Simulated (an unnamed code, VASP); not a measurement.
# CaSe: VASP beside the unnamed code, part 2 of 2

Wanted: the spread between two codes on one cell, functional and k mesh. The cell is taken from a series of VASP runs on this material, whose earlier steps may have relaxed, scaled or displaced it; both programs get it as it stands. Other levels of theory on this material are compared in a session of their own.

VASP 6.6.1 and the unnamed code.

So far: Set-up; VASP: relaxation of cell and atoms, r2SCAN with rVV10.

### 3. The unnamed code: relaxation of cell and atoms, r2SCAN with rVV10

Level of this step: the unnamed code beside VASP: Kohn-Sham DFT, plane waves, r2SCAN with rVV10 (unnamed code).

The unnamed code runs on its default PAW (the set named soft_2) files.

The same cell, functional, mesh and smearing now go to the unnamed code, which takes its cutoff from its data sets.

File input.yaml:

```yaml
crystal:
  lattice:
    - [0.0, 2.9598774724, 2.9598774724]
    - [2.9598774724, 0.0, 2.9598774724]
    - [2.9598774724, 2.9598774724, 0.0]
  atoms:
    - { symbol: Se, position: [0.5, 0.5, 0.5] }
    - { symbol: Ca, position: [0.0, 0.0, 0.0] }
hamiltonian:
  xc: r2scan
  pseudopotentials: { kind: paw }
  dispersion: rvv10
kpoints:
  mp_grid: { grid: [6, 6, 6] }
scf:
  occupations: { method: gaussian, width: 0.03 }
relax:
  f_tol: 0.01
  max_steps: 60
  cell: { stress_tol: 0.05 }
output:
  forces: true
  stress: true
  write_density: true
  write_potential: true
  elf: true
  volumetric_format: npy
```

The run is started by

```bash
dft run input.yaml --threads 4 --pin off --max-ram 9216MiB --backend cpu --events-out ev --progress --plain --runs-dir out
```

Numbers of over 12 decimals in the logs are rounded to 6 here.

The program printed:

```text
Engine: dft, aarch64-unknown-linux-gnu
Pseudopotentials: kind: paw
Pseudopotential: Se, paw, valence charge 16, recommended cutoff 500 eV (meta_gga), Se.paw
Pseudopotential: Ca, paw, valence charge 10, recommended cutoff 500 eV (meta_gga), Ca.paw
Functional definition: r2SCAN+rVV10
  parameter k0 = 0.174
  parameter k1 = 0.065
  parameter a1 = 4.9479
  exchange = r2scan_x(k0 = k0, k1 = k1, a1 = a1)
  correlation = r2scan_c + rvv10(11.95, 0.0093)
Crystal: 2 atoms, lattice volume = 51.862 Å³
Basis set: ecut = 500 eV, 1363 PW (Γ), exchange–correlation on 144×144×144 points (64 copies of the dense FFT grid, shifted against one another)
Bands: 17, of which v1, the nominal top of the filled ones, is band 13 counted from 1 (12 counted from 0)
Symmetry: 48 space group operations
Space group: Fm-3m (ITA 225), of the structure as read, at distance tolerance 3.7e-5 Å
k-points: 16 of 216
Non-local potential: Se, projectors of the file, l = 0: 2, l = 1: 2, l = 2: 3, l = 3: 1
Non-local potential: Ca, projectors of the file, l = 0: 3, l = 1: 2, l = 2: 2
PAW form: soft (Blöchl's): semilocal exchange-correlation on the pseudo side does not see the compensation charge
rVV10 density: all electrons in the spheres
PAW frozen core: Se, regenerated for the run's functional (the file was generated under x = pbe(κ = 0.804, μ = 0.219515), c = pbe(β = 0.066725))
PAW frozen core: Ca, regenerated for the run's functional (the file was generated under x = pbe(κ = 0.804, μ = 0.219515), c = pbe(β = 0.066725))
PAW one-centre angular grid: Se, 590 points (default); XC on 160 Gauss nodes
PAW one-centre angular grid: Ca, 302 points (default); XC on 160 Gauss nodes
Initial density: superposition of atomic densities (neutral atoms: chi_scale 0, normalization atom), corrected by the library's trained network
Initial wavefunctions: pseudopotential atomic-orbital guess
Functional: x = r2scan, c = r2scan + rvv10(b = 11.95, C = 0.0093); τ floored in thin density (d = 2e-4 eV/Å³)
SCF iter   1: F=—  HF=-7302.389009 eV  |F-HF|=—  |Δ(HF+E_count)|=         —  Δρ=5.42e-3  dr2=2.10e-2  dr2_τ=8.59e-3  ethr=1.77e-3  ⟨swp⟩=7.4  Hψ=1605  notcnv=0
preconditioner: auto → none  [insulator: Δε(μ)=2.570 eV  Ē_g=9.766 eV  σ=0.030 eV  W_gap=1.00  n_scr=14 (ndim 8)  ℏωp=14.6 eV  f_vac=0.000  D(μ)=0.00/eV (n_scr^D=0)  ε∞_Penn≈3.2]
SCF iter   2: F=—  HF=-7302.427227 eV  |F-HF|=—  |Δ(HF+E_count)|=   3.82e-2  Δρ=1.76e-3  dr2=9.18e-4  dr2_τ=3.66e-4  ethr=8.08e-5  ⟨swp⟩=3.6  Hψ=699  notcnv=0
SCF iter   3: F=—  HF=-7302.427483 eV  |F-HF|=—  |Δ(HF+E_count)|=   2.56e-4  Δρ=8.14e-4  dr2=1.56e-4  dr2_τ=1.91e-5  ethr=3.53e-6  ⟨swp⟩=2.0  Hψ=481  notcnv=0
SCF iter   4: F=—  HF=-7302.427646 eV  |F-HF|=—  |Δ(HF+E_count)|=   1.63e-4  Δρ=3.27e-4  dr2=2.83e-5  dr2_τ=4.86e-6  ethr=5.98e-7  ⟨swp⟩=2.0  Hψ=400  notcnv=0
SCF iter   5: F=—  HF=-7302.427662 eV  |F-HF|=—  |Δ(HF+E_count)|=   1.59e-5  Δρ=5.86e-5  dr2=9.04e-7  dr2_τ=9.34e-8  ethr=1.09e-7  ⟨swp⟩=2.8  Hψ=496  notcnv=0
SCF iter   6: F=-7302.427663 eV  HF=-7302.427663 eV  |F-HF|=4.22e-9  |Δ(HF+E_count)|=   3.86e-7  Δρ=8.34e-6  dr2=2.24e-8  dr2_τ=1.80e-9  ethr=3.85e-10  ⟨swp⟩=7.7  Hψ=1634  notcnv=0
SCF 1 converged in 6 iterations: F = -7302.427663 eV  dr2 = 2.24e-8
  Residual-converged pass: ⟨swp⟩=1.0  Hψ=336  notcnv=0  max |occ|·‖R‖ = 7.0e-9 eV (tolerance 1.0e-8 eV)  dr2=2.24e-8  dr2_τ=1.80e-9  dr2_onsite=1.63e-8  max |Δocc| = 0.0e0
  greatest PAW one-centre occupation: 1.000 electrons in one spin orbital (limit 2), on the Se atom at site 0 (counted from 0), in its partial waves of l = 2
relax step   1: F+E_penalty+E_count = -7302.42766278 eV  Δ(F+E_penalty+E_count) = +0.000e0 eV  max|allowed force component| = 9.926e-30 eV/Å  Δτ_max = 0.0000 Å  P = -0.315 GPa  Ω = 51.862 Å³  (6 SCF iters, dr2 threshold 1.00e-7 eV, accepted)
[...]
relax step   2: F+E_penalty+E_count = -7302.42793551 eV  Δ(F+E_penalty+E_count) = -2.727e-4 eV  max|allowed force component| = 2.787e-29 eV/Å  Δτ_max = 0.0000 Å  P = +0.148 GPa  Ω = 51.416 Å³  energy of the carried Pulay correction = +3.576e-5 eV  (4 SCF iters, dr2 threshold 2.00e-7 eV, accepted)
[...]
relax step   3: F+E_penalty+E_count = -7302.42798863 eV  Δ(F+E_penalty+E_count) = -5.312e-5 eV  max|allowed force component| = 9.072e-30 eV/Å  Δτ_max = 0.0000 Å  P = -0.001 GPa  Ω = 51.558 Å³  energy of the carried Pulay correction = +2.437e-5 eV  (4 SCF iters, dr2 threshold 5.46e-8 eV, accepted)
[...]
relax step   4: F+E_penalty+E_count = -7302.42796454 eV  Δ(F+E_penalty+E_count) = +2.408e-5 eV  max|allowed force component| = 1.134e-30 eV/Å  Δτ_max = 0.0000 Å  P = -0.002 GPa  Ω = 51.558 Å³  stress off target by 1.63e-3 GPa  SCF on the basis re-selected at this cell (its energy is not comparable with the rows above)  (4 SCF iters)
basis re-selected at this cell: Δ(F+E_penalty+E_count) = +2.408e-5 eV, ΔP = -0.000 GPa vs the last step (what re-selecting the basis moved, of the pressure what is left beyond the Pulay correction that the steps carried, after the strain that the cell walked since its last selection, with what the two solves' SCF thresholds leave and, on support functions, any second-order correction that the steps lacked; it is no m [...]
SCF converged after 4 iterations
Free energy (F): -7302.427965 eV
Harris-Foulkes:  -7302.427965 eV  (|F-HF|=4.09e-11)
Internal energy: -7302.427965 eV  (E = F + TS)
E sigma→0 (E₀):  -7302.427965 eV
Fermi energy:    8.068625 eV
--- Per-component energies (eV) ---
  E_band       = -531.103659
  E_kinetic    = 398.582631
  E_local      = -3198.568586  (includes V_loc(G=0)·N_el)
  E_nonlocal   = -533.359736
  E_hartree    = 1469.971767
  E_xc         = -234.888359
  E_vxc        = -301.244622  (∫ρ·V_xc dr)
  E_paw        = -2788.176629  (= ΣΔE_a)
  E_vpaw       = 146.787524  (= ΣTr[D̂ρ^β])
  E_aug_tail   = -0.000211  (compensation charges beyond the density's cutoff)
  E_vtau       = 16.755945  (kinetic-family band-sum trace: ∫τ·v_τ [+ j·A + Jᵃ·Aᵃ] dr)
  E_ewald      = -2414.003406
  E_core_change = -1.985436  (= ΣΔE_core)
  E_smearing   = -0.000000  (= −TS)
  E_closure    = 0.000000  (closes the sum)
  Σ components = -7302.427965   (vs F -7302.427965, Δ=0.00e0)
--- Forces (eV/Å), atoms counted from 1 ---
  atom   1  Se     0.00000000     0.00000000    -0.00000000
  atom   2  Ca    -0.00000000     0.00000000    -0.00000000
  max |Σ_I F_I| component: 1.41e-30 eV/Å
--- Stress (GPa, compression-positive) ---
       -0.001627      -0.000000      -0.000000
       -0.000000      -0.001627       0.000000
       -0.000000      -0.000000      -0.001627
  P = ⅓ Tr σ = -0.0016 GPa (-0.016 kbar)
--- Band table (eV; the first three rows and the last of 16) ---
  k-point 0: bands = [... 9 lower, -5.3644, 6.8444, 6.8444, 6.8444, 10.9510, 11.0481, 11.0481, 11.0481]
  k-point 1: bands = [... 9 lower, -5.1964, 5.6907, 6.4627, 6.4627, 11.0263, 11.4233, 11.4233, 12.3461]
  k-point 2: bands = [... 9 lower, -4.8322, 4.1574, 5.8830, 5.8830, 11.3344, 12.2934, 12.2934, 13.6100]
  k-point 15: bands = [... 9 lower, -4.6829, 4.5182, 5.2454, 5.3251, 10.6242, 12.6700, 12.7762, 13.3188]
--- Relaxed structure (3 steps of the walk, 3 accepted, 1 SCFs on fresh bases) ---
  F+E_penalty+E_count = -7302.42796454 eV   max|allowed force component| = 1.134e-30 eV/Å   (the final SCF, on the basis selected at the relaxed cell)
  cell:  # Å, volume = 51.5580 Å³
    - [0, 2.954079, 2.954079]
    - [2.954079, 0, 2.954079]
    - [2.954079, 2.954079, 0]
  atoms:
    - { symbol: Se, position: [0.5, 0.5, 0.5] }
    - { symbol: Ca, position: [0, 0, 0] }
```

The job ended after 5.7 s (4 threads of Arm Neoverse V2, shared host; peak memory 0.54 GiB).

### 4. Comparison

Known differences besides the potentials themselves: VASP keeps PBE cores, the unnamed code makes them for the functional; both relaxations stop at a tolerance, which leaves soft axes loose, and VASP keeps its plane-wave basis; the data sets hold 26 valence electrons in the unnamed code (default PAW (the set named soft_2) files) and 16 in VASP; the cutoff is 500 eV in the unnamed code and 450 eV in VASP; the unnamed code adds a Pulay correction to the stress that steers its cell, VASP none. Total energies have different zeros and are not compared.

Both answers:

```tsv
quantity	unnamed code	VASP	difference
volume (Å³)	51.56	51.86	-0.59 %
edge a after relaxation, in the typed setting (Å)	4.178	4.186	-0.20 %
```

The walks stopped with 0.00 GPa left in the unnamed code and 0.00 GPa in VASP; each walk ends within a tolerance, so the volume difference is uncertain by about these residues over the bulk modulus, most in soft cells.

### 5. What came out

| Quantity | Value |
| --- | --- |
| difference in volume (relaxation of cell and atoms, r2SCAN with rVV10) | -0.59 % |

In words: The difference in volume is -0.59 % (relaxation of cell and atoms, r2SCAN with rVV10), within the 1.2 % picked in this series as the mark of a large difference, as far as the stopping tolerances let one tell. 3 further runs of this series are not shown here. Such differences can come from data sets, numerical settings and the points named under the comparisons, not from the functional's error against experiment.

[Lines on the potential files, build, host, timing and source positions are cut from VASP's logs without a mark.]

[Logs are printed without paths, hosts, clocks, repeated set-up lines and the standing remarks that a program may print on its own settings, such as how far it seeks lower states.]

[Hosts, paths, dates, database ids (printed as entryN), source tags and the programs' standing remarks are cut or masked in the printed files.]
